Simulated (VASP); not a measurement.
Sr3Mg8 (a cell with a defect), 11 atoms in the cell. The cell holds a defect, 11 atoms: a = 6.512 Å, b = 6.512 Å, c = 10.497 Å, α = 90.00°, β = 90.00°, γ = 120.00°. 

- Program: VASP 6.6.1
- Task: single point
- Functional: PBE
- Potentials or basis: VASP PAW PBE potentials, release 64 (Sr_sv, Mg)
- Cutoff: 520 eV
- k mesh: 3 × 3 × 2
- Occupations: methfessel-paxton, width 0.15 eV
- Spin: no spin polarisation
- Dipole correction: no
- Further INCAR settings: ALGO = Fast; EDIFF = 1e-06; NBANDS = 34

Potentials or basis: VASP PAW PBE potentials, release 64 (Sr_sv, Mg).

Launch:

```sh
$ cat potpaw_PBE.64/Sr_sv/POTCAR potpaw_PBE.64/Mg/POTCAR > POTCAR
$ mpirun -np 1 vasp_std > vasp.out
```

Hardware: 1 thread of Intel(R) Xeon(R) Platinum 8259CL CPU @ 2.50GHz (Skylake/Cascade Lake), on a shared host.

Problem. Estimate the wall time of this run.

Solution. It took 5.8 min on 1 thread of Intel(R) Xeon(R) Platinum 8259CL CPU @ 2.50GHz (Skylake/Cascade Lake), with other jobs on the host, peak memory 0.48 GiB. Counts: scf iterations 18, k points 10.
